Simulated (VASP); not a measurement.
# NaNiO2 (C2/m) in VASP: notebook

Runs on NaNiO2. Level: LDA+U. Tasks: single point, relaxation of cell and atoms.

Everything below comes from runs of VASP 6.6.1. Logs are shortened: lines on timing, memory, paths and dates and some standing lists are left out, and cuts for length are marked.

## 1. The cell of the first run

The structure is monoclinic, space group C2/m (No. 12). Conventional cell: a = 5.250 Å, b = 2.803 Å, c = 5.464 Å, α = 90.00°, β = 110.81°, γ = 90.00°. Na (site symmetry 2/m) has 6 O at 2.27 to 2.31 Å and 6 Na at 2.80 to 2.98 Å within 3.0 Å. Ni (site symmetry 2/m) has 6 O at 1.88 to 2.13 Å within 2.5 Å. Within 2.5 Å of O (site symmetry m) lie 3 Ni at 1.88 to 2.13 Å and 3 Na at 2.27 to 2.31 Å.

## 2. Single point, LDA+U, collinear spin, ferromagnetic start

File INCAR:

```
SYSTEM = NaNiO2
PREC     = Accurate       ! precision mode
ENCUT    = 520            ! plane-wave cutoff, eV
EDIFF    = 1E-6           ! SCF threshold, eV
ISMEAR   = 0              ! smearing method
SIGMA    = 0.02           ! smearing width, eV
LREAL    = .False.        ! projectors in reciprocal space
LASPH    = .True.         ! aspherical terms in the spheres
NELM     = 150            ! most SCF steps
ALGO     = Normal         ! electronic algorithm
ISIF     = 2              ! what is computed and relaxed
LWAVE    = .False.        ! write WAVECAR
LCHARG   = .False.        ! write CHGCAR
ISPIN    = 2              ! spin polarisation
MAGMOM   = 0 0 2 2 0 0 0 0 ! initial moments
LORBIT   = 11             ! projections on sites
LMAXMIX  = 4              ! l up to which the mixer works
LDAU     = .True.         ! DFT+U
LDAUTYPE = 2            
LDAUL    = -1 2 -1        ! shell
LDAUU    = 0 6.2 0        ! U, eV
LDAUJ    = 0 0 0        
LDAUPRINT= 1            
GGA      = CA             ! functional
NBANDS   = 43             ! bands
```

File KPOINTS:

```
Automatic mesh
0
Gamma
  8 8 4
  0 0 0
```

File POSCAR:

```
NaNiO2
1.0
    5.2500136802      0.0000000000     -0.0050127844
    5.2500136802      2.8027814922     -0.0050127844
   -1.9366311396      0.0000000000      5.1093666445
Na Ni O
2 2 4
Direct
    0.5000000000      0.0000000000      0.5000000000
    0.5000000000      0.5000000000      0.5000000000
    0.0000000000      0.0000000000      0.0000000000
    0.0000000000      0.5000000000      0.0000000000
    0.2848271399      0.0000000000      0.8021530309
    0.7151728601      0.0000000000      0.1978469691
    0.2848271399      0.5000000000      0.8021530309
    0.7151728601      0.5000000000      0.1978469691
```

Potentials or basis: VASP PAW LDA potentials, release 64 (Na_pv, Ni, O).

On the command line:

```
$ cat potpaw_LDA.64/Na_pv/POTCAR potpaw_LDA.64/Ni/POTCAR potpaw_LDA.64/O/POTCAR > POTCAR
$ mpirun -np 1 vasp_std > vasp.out
```

OUTCAR:

```text
SYSTEM = NaNiO2
   PREC = Accurate
   ENCUT = 520
   EDIFF = 1E-6
   ISMEAR = 0
   LREAL = .False.
   LASPH = .True.
   NELM = 150
   ISIF = 2
   ISPIN = 2
   LORBIT = 11
   GGA = CA

 ion  position               nearest neighbor table
   1  0.500  0.000  0.500-   7 2.27   7 2.27   8 2.27   8 2.27   6 2.31   5 2.31
   2  0.500  0.500  0.500-   5 2.27   5 2.27   6 2.27   6 2.27   7 2.31   8 2.31
   3  0.000  0.000  0.000-   8 1.88   8 1.88   7 1.88   7 1.88   6 2.13   5 2.13   4 2.98   4 2.98
                             4 2.98   4 2.98
   4  0.000  0.500  0.000-   6 1.88   6 1.88   5 1.88   5 1.88   7 2.13   8 2.13   3 2.98   3 2.98
                             3 2.98   3 2.98
   5  0.285  0.000  0.802-   4 1.88   4 1.88   3 2.13   2 2.27   2 2.27   1 2.31
   6  0.715  0.000  0.198-   4 1.88   4 1.88   3 2.13   2 2.27   2 2.27   1 2.31
   7  0.285  0.500  0.802-   3 1.88   3 1.88   4 2.13   1 2.27   1 2.27   2 2.31
   8  0.715  0.500  0.198-   3 1.88   3 1.88   4 2.13   1 2.27   1 2.27   2 2.31

  LATTYP: Found a simple monoclinic cell.
 ALAT       =     5.2500160733
 B/A-ratio  =     0.5338615069
 C/A-ratio  =     1.0407739117
 COS(beta)  =    -0.3553221825

  Lattice vectors:

 A1 = (   5.2500136802,   0.0000000000,  -0.0050127844)
 A2 = (   0.0000000000,   2.8027814922,   0.0000000000)
 A3 = (  -1.9366311396,   0.0000000000,   5.1093666445)

Analysis of symmetry for initial positions (statically):
=====================================================================
 Subroutine PRICEL returns following result:

  LATTYP: Found a base centered monoclinic cell.
 ALAT       =     5.2500160733
 B/A-ratio  =     0.5338615069
 C/A-ratio  =     1.0407739117
 COS(beta)  =    -0.3553221825
[... 12 lines left out ...]
 Subroutine GETGRP returns: Found  4 space group operations
 (whereof  4 operations were pure point group operations)
 out of a pool of  4 trial point group operations.

The static configuration has the point symmetry C_2h.

Analysis of symmetry for dynamics (positions and initial velocities):
=====================================================================
 Subroutine PRICEL returns following result:

  LATTYP: Found a base centered monoclinic cell.
 ALAT       =     5.2500160733
 B/A-ratio  =     0.5338615069
 C/A-ratio  =     1.0407739117
 COS(beta)  =    -0.3553221825
[... 12 lines left out ...]
 Subroutine GETGRP returns: Found  4 space group operations
 (whereof  4 operations were pure point group operations)
 out of a pool of  4 trial point group operations.

The dynamic configuration has the point symmetry C_2h.

Analysis of structural, dynamic, and magnetic symmetry:
=====================================================================
 Subroutine PRICEL returns following result:

  LATTYP: Found a base centered monoclinic cell.
 ALAT       =     5.2500160733
 B/A-ratio  =     0.5338615069
 C/A-ratio  =     1.0407739117
 COS(beta)  =    -0.3553221825
[... 12 lines left out ...]
 Subroutine GETGRP returns: Found  4 space group operations
 (whereof  4 operations were pure point group operations)
 out of a pool of  4 trial point group operations.

The overall configuration has the point symmetry C_2h.

 Subroutine INISYM returns: Found  4 space group operations
 (whereof  4 operations are pure point group operations),
 and found     2 'primitive' translations

----------------------------------------------------------------------------------------

                                     Primitive cell

  volume of cell :      37.5776

  direct lattice vectors                    reciprocal lattice vectors
     2.625006840 -1.401390746 -0.002506392     0.190544654 -0.356788427  0.072223181
     2.625006840  1.401390746 -0.002506392     0.190544654  0.356788427  0.072223181
    -1.936631140  0.000000000  5.109366645     0.000186943  0.000000000  0.195789832

  length of vectors
[... 141 lines left out ...]

  0.8143 -0.2382 -0.0000  0.0000 -0.0000
 -0.2382  0.6601  0.0000  0.0000 -0.0000
 -0.0000  0.0000  0.9861 -0.0285  0.0309
  0.0000  0.0000 -0.0285  0.5627  0.3514
 -0.0000 -0.0000  0.0309  0.3514  0.7057

 occupancies and eigenvectors

  o =  0.2731  v =  0.0000  0.0000  0.0000  0.0000  0.0000  0.0000 -0.0000 -0.0583 -0.7728  0.6320      0.0000  0.0000  0.0000  0.0000  0.0000  0.0000  0.0000  0.0000  0.0000  0.0000
  o =  0.4868  v =  0.0000  0.0000  0.0000  0.0000  0.0000  0.5882  0.8087  0.0000 -0.0000  0.0000      0.0000  0.0000  0.0000  0.0000  0.0000  0.0000  0.0000  0.0000  0.0000  0.0000
  o =  0.6238  v =  0.5530  0.8332 -0.0000  0.0000 -0.0000  0.0000  0.0000  0.0000  0.0000  0.0000      0.0000  0.0000  0.0000  0.0000  0.0000  0.0000  0.0000  0.0000  0.0000  0.0000
  o =  0.9844  v =  0.0000  0.0000  0.0000  0.0000  0.0000  0.0000  0.0000 -0.8176  0.4002  0.4140      0.0000  0.0000  0.0000  0.0000  0.0000  0.0000  0.0000  0.0000  0.0000  0.0000
  o =  0.9865  v =  0.0000  0.0000  0.7993 -0.4582 -0.3887  0.0000  0.0000  0.0000  0.0000  0.0000      0.0000  0.0000  0.0000  0.0000  0.0000  0.0000  0.0000  0.0000  0.0000  0.0000
  o =  0.9876  v =  0.0000  0.0000  0.0000  0.0000  0.0000 -0.8087  0.5882  0.0000 -0.0000  0.0000      0.0000  0.0000  0.0000  0.0000  0.0000  0.0000  0.0000  0.0000  0.0000  0.0000
  o =  0.9905  v = -0.8332  0.5530 -0.0000  0.0000 -0.0000  0.0000  0.0000  0.0000  0.0000  0.0000      0.0000  0.0000  0.0000  0.0000  0.0000  0.0000  0.0000  0.0000  0.0000  0.0000
  o =  0.9970  v =  0.0000  0.0000  0.0000  0.0000  0.0000  0.0000 -0.0000  0.5729  0.4926  0.6551      0.0000  0.0000  0.0000  0.0000  0.0000  0.0000  0.0000  0.0000  0.0000  0.0000
  o =  0.9995  v =  0.0000  0.0000  0.5987  0.5520  0.5804  0.0000  0.0000  0.0000  0.0000  0.0000      0.0000  0.0000  0.0000  0.0000  0.0000  0.0000  0.0000  0.0000  0.0000  0.0000
  o =  1.0480  v =  0.0000  0.0000 -0.0514 -0.6967  0.7156  0.0000  0.0000  0.0000  0.0000  0.0000      0.0000  0.0000  0.0000  0.0000  0.0000  0.0000  0.0000  0.0000  0.0000  0.0000

atom =   4  type =  2  l = 2

 onsite density matrix

spin component  1

  0.8783 -0.1690 -0.0000 -0.0000 -0.0000
 -0.1690  0.7360  0.0000  0.0000  0.0000
 -0.0000  0.0000  0.9913  0.0065  0.0023
 -0.0000  0.0000  0.0065  1.0203 -0.0265
 -0.0000  0.0000  0.0023 -0.0265  1.0224

spin component  2

  0.8143 -0.2382 -0.0000  0.0000  0.0000
 -0.2382  0.6601  0.0000 -0.0000 -0.0000
 -0.0000  0.0000  0.9861 -0.0285  0.0309
  0.0000 -0.0000 -0.0285  0.5627  0.3514
  0.0000 -0.0000  0.0309  0.3514  0.7057

 occupancies and eigenvectors

  o =  0.2731  v =  0.0000  0.0000  0.0000  0.0000  0.0000  0.0000  0.0000 -0.0583 -0.7728  0.6320      0.0000  0.0000  0.0000  0.0000  0.0000  0.0000  0.0000  0.0000  0.0000  0.0000
  o =  0.4868  v =  0.0000  0.0000  0.0000  0.0000  0.0000  0.5882  0.8087  0.0000 -0.0000 -0.0000      0.0000  0.0000  0.0000  0.0000  0.0000  0.0000  0.0000  0.0000  0.0000  0.0000
  o =  0.6238  v =  0.5530  0.8332  0.0000  0.0000  0.0000  0.0000  0.0000  0.0000  0.0000  0.0000      0.0000  0.0000  0.0000  0.0000  0.0000  0.0000  0.0000  0.0000  0.0000  0.0000
  o =  0.9844  v =  0.0000  0.0000  0.0000  0.0000  0.0000  0.0000 -0.0000  0.8176 -0.4002 -0.4140      0.0000  0.0000  0.0000  0.0000  0.0000  0.0000  0.0000  0.0000  0.0000  0.0000
  o =  0.9865  v =  0.0000 -0.0000 -0.7993  0.4582  0.3887  0.0000  0.0000  0.0000  0.0000  0.0000      0.0000  0.0000  0.0000  0.0000  0.0000  0.0000  0.0000  0.0000  0.0000  0.0000
  o =  0.9876  v =  0.0000  0.0000  0.0000  0.0000  0.0000 -0.8087  0.5882  0.0000 -0.0000 -0.0000      0.0000  0.0000  0.0000  0.0000  0.0000  0.0000  0.0000  0.0000  0.0000  0.0000
  o =  0.9905  v = -0.8332  0.5530  0.0000  0.0000  0.0000  0.0000  0.0000  0.0000  0.0000  0.0000      0.0000  0.0000  0.0000  0.0000  0.0000  0.0000  0.0000  0.0000  0.0000  0.0000
  o =  0.9970  v =  0.0000  0.0000  0.0000  0.0000  0.0000  0.0000  0.0000  0.5729  0.4926  0.6551      0.0000  0.0000  0.0000  0.0000  0.0000  0.0000  0.0000  0.0000  0.0000  0.0000
  o =  0.9995  v =  0.0000  0.0000 -0.5987 -0.5520 -0.5804  0.0000  0.0000  0.0000  0.0000  0.0000      0.0000  0.0000  0.0000  0.0000  0.0000  0.0000  0.0000  0.0000  0.0000  0.0000
  o =  1.0480  v =  0.0000 -0.0000 -0.0514 -0.6967  0.7156  0.0000  0.0000  0.0000  0.0000  0.0000      0.0000  0.0000  0.0000  0.0000  0.0000  0.0000  0.0000  0.0000  0.0000  0.0000

 number of electron      58.0000021 magnetization       1.9998797

 Free energy of the ion-electron system (eV)
  ---------------------------------------------------
  ext. energy  EPLUGINS =         0.00000000
  ---------------------------------------------------
  free energy    TOTEN  =       -43.24168671 eV

  energy without entropy =      -43.24168671  energy(sigma->0) =      -43.24168671

 E-fermi :   4.3763     XC(G=0): -12.1598

 val. band max:        4.2549758022   @ k =   0.0000   0.0000   0.5000
 cond. band min:       4.8416442578   @ k =   0.0000   0.2500   0.5000
 fundamental gap:      0.5866684556
 Fermi energy:         4.3763386967

 spin component 1

 k-point     1 :       0.0000    0.0000    0.0000
  band No.  band energies     occupation
      1     -17.7226      1.00000
      2     -17.6068      1.00000
      3     -17.4490      1.00000
      4     -17.4008      1.00000
      5     -17.3649      1.00000
      6     -17.3519      1.00000
[... 2105 lines left out ...]
     40      16.9136      0.00000
     41      17.8362      0.00000

 [... further k-points ...]

 [bands above 41 left out]

------------------------ aborting loop because EDIFF is reached ----------------------------------------

  FORCE on cell =-STRESS in cart. coord.  units (eV):
  Direction    XX          YY          ZZ          XY          YZ          ZX
  --------------------------------------------------------------------------------------
  -------------------------------------------------------------------------------------
  Total       -2.9674122     -4.0126629     -2.1477607      0.0000000      0.0000000     -0.5279547
  in kB      -63.2599619    -85.5428502    -45.7864468      0.0000000      0.0000000    -11.2550561
  external PRESSURE =     -64.8630863 kB  Pullay stress =       0.0000000 kB

 VOLUME and BASIS-vectors are now :
 -----------------------------------------------------------------------------
  energy-cutoff  :      520.00
  volume of cell :       75.16
      direct lattice vectors                 reciprocal lattice vectors
     5.250013680  0.000000000 -0.005012784     0.190544654 -0.356788427  0.072223181
     5.250013680  2.802781492 -0.005012784     0.000000000  0.356788427  0.000000000
    -1.936631140  0.000000000  5.109366644     0.000186943  0.000000000  0.195789832

 POSITION                                       TOTAL-FORCE (eV/Angst)
 -----------------------------------------------------------------------------------
      1.65669      0.00000      2.55218         0.000000     -0.000000      0.000000
      4.28170      1.40139      2.54967        -0.000000     -0.000000      0.000000
      0.00000      0.00000      0.00000         0.000000     -0.000000      0.000000
      2.62501      1.40139     -0.00251         0.000000     -0.000000     -0.000000
     -0.05813      0.00000      4.09707         0.134770     -0.000000      0.524776
      3.37151      0.00000      1.00729        -0.134770      0.000000     -0.524776
      2.56688      1.40139      4.09456         0.134770      0.000000      0.524776
      5.99652      1.40139      1.00478        -0.134770     -0.000000     -0.524776
 -----------------------------------------------------------------------------------
    total drift:                                0.000000      0.000000      0.000000

  FREE ENERGIE OF THE ION-ELECTRON SYSTEM (eV)
  ---------------------------------------------------
  free  energy   TOTEN  =       -43.2416867117 eV

  energy  without entropy=      -43.2416867117  energy(sigma->0) =      -43.24168671

 total charge

# of ion       s       p       d       tot
------------------------------------------
    1        0.079   6.018   0.000   6.097
    2        0.079   6.018   0.000   6.097
    3        0.449   0.660   8.341   9.450
    4        0.449   0.660   8.341   9.450
    5        1.549   3.419   0.000   4.968
    6        1.549   3.419   0.000   4.968
    7        1.549   3.419   0.000   4.968
    8        1.549   3.419   0.000   4.968
--------------------------------------------------
tot          7.251  27.034  16.682  50.967

 magnetization (x)

# of ion       s       p       d       tot
------------------------------------------
    1        0.002   0.001   0.000   0.003
    2        0.002   0.001   0.000   0.003
    3        0.007   0.003   0.918   0.928
    4        0.007   0.003   0.918   0.928
    5        0.006   0.028   0.000   0.033
    6        0.006   0.028   0.000   0.033
    7        0.006   0.028   0.000   0.033
    8        0.006   0.028   0.000   0.033
--------------------------------------------------
tot          0.040   0.119   1.836   1.995
```

Wall time 17 min (1 thread of Intel Xeon 6975P-C (Granite Rapids), shared host); peak memory 0.51 GiB.

Results:

```
Free energy                                           : -43.2417 eV
Pressure                                              : -6.5 GPa
Largest force                                         : 0.542 eV/Å
Band gap on the k mesh                                : 0.59 eV
Net moment                                            : 2.00 μB per cell
Site moments                                          : Na +0.00; Ni +0.93; O +0.03 μB
Valence electrons inside the program's atomic spheres : Na 6.10; Ni 9.45; O 4.97
```

Forces in eV/Å, atoms in the order of the input:
```
Na   0.000  0.000  0.000
Na   0.000  0.000  0.000
Ni   0.000  0.000  0.000
Ni   0.000  0.000  0.000
O    0.135  0.000  0.525
O   -0.135  0.000 -0.525
O    0.135  0.000  0.525
O   -0.135  0.000 -0.525
```

Levels at points of the mesh, in eV from the valence-band top:
Spin up:
| k point | band 27 | band 28 | band 29 | band 30 | band 31 | band 32 | band 33 | band 34 |
| --- | --- | --- | --- | --- | --- | --- | --- | --- |
| (0.00, 0.00, 0.00) | -1.27 | -1.03 | -0.36 | -0.08 | 1.61 | 1.63 | 4.77 | 8.27 |
| (0.50, 0.00, 0.00) | -2.31 | -2.31 | -0.30 | -0.30 | 1.06 | 1.06 | 9.68 | 9.68 |
| (0.00, 0.50, 0.00) | -1.48 | -1.48 | -0.99 | -0.99 | 1.14 | 1.14 | 9.14 | 9.14 |
| (0.50, 0.50, 0.00) | -1.67 | -1.67 | -0.70 | -0.70 | 1.62 | 1.62 | 6.81 | 6.81 |
| (0.00, 0.00, 0.50) | -1.34 | -1.13 | -0.73 | 0.00 | 1.60 | 1.70 | 6.76 | 7.29 |
| (0.50, 0.00, 0.50) | -2.09 | -2.09 | -0.21 | -0.21 | 1.19 | 1.19 | 8.18 | 8.18 |
| (0.00, 0.50, 0.50) | -1.44 | -1.44 | -0.69 | -0.69 | 0.98 | 0.98 | 8.89 | 8.89 |
| (0.50, 0.50, 0.50) | -1.51 | -1.51 | -1.28 | -1.28 | 1.59 | 1.59 | 7.33 | 7.33 |
Spin down:
```
           k point  band 24  band 25  band 26  band 27  band 28  band 29  band 30  band 31  band 32  band 33
(0.00, 0.00, 0.00)    -1.90    -1.51    -1.33    -1.24    -0.86     2.48     2.52     2.63     2.70     4.97
(0.50, 0.00, 0.00)    -2.84    -2.15    -2.15    -1.58    -1.58     1.96     1.96     2.72     2.72     9.80
(0.00, 0.50, 0.00)    -2.96    -2.47    -2.47    -1.14    -1.14     2.11     2.11     2.35     2.35     9.25
(0.50, 0.50, 0.00)    -2.06    -1.57    -1.57    -0.92    -0.92     2.38     2.38     2.50     2.50     6.90
(0.00, 0.00, 0.50)    -2.22    -1.75    -1.64    -1.31    -1.00     2.46     2.57     2.58     2.71     6.80
(0.50, 0.00, 0.50)    -2.85    -1.93    -1.93    -1.65    -1.65     2.12     2.12     2.74     2.74     8.23
(0.00, 0.50, 0.50)    -2.98    -2.31    -2.31    -1.12    -1.12     1.96     1.96     2.50     2.50     8.94
(0.50, 0.50, 0.50)    -1.55    -1.51    -1.51    -1.17    -1.17     2.16     2.16     2.47     2.47     7.43
```

Eigenvalues of the final occupation matrices:
```tsv
site	spin	trace	eigenvalues
site 3 d	1	4.65	0.62 0.99 0.99 1.00 1.05
site 3 d	2	3.73	0.27 0.49 0.98 0.99 1.00
site 4 d	1	4.65	0.62 0.99 0.99 1.00 1.05
site 4 d	2	3.73	0.27 0.49 0.98 0.99 1.00
```

A k mesh can miss the band edges. The state reached can hang on the start; a lower one may exist.

(Continued in part 2 of 2.)
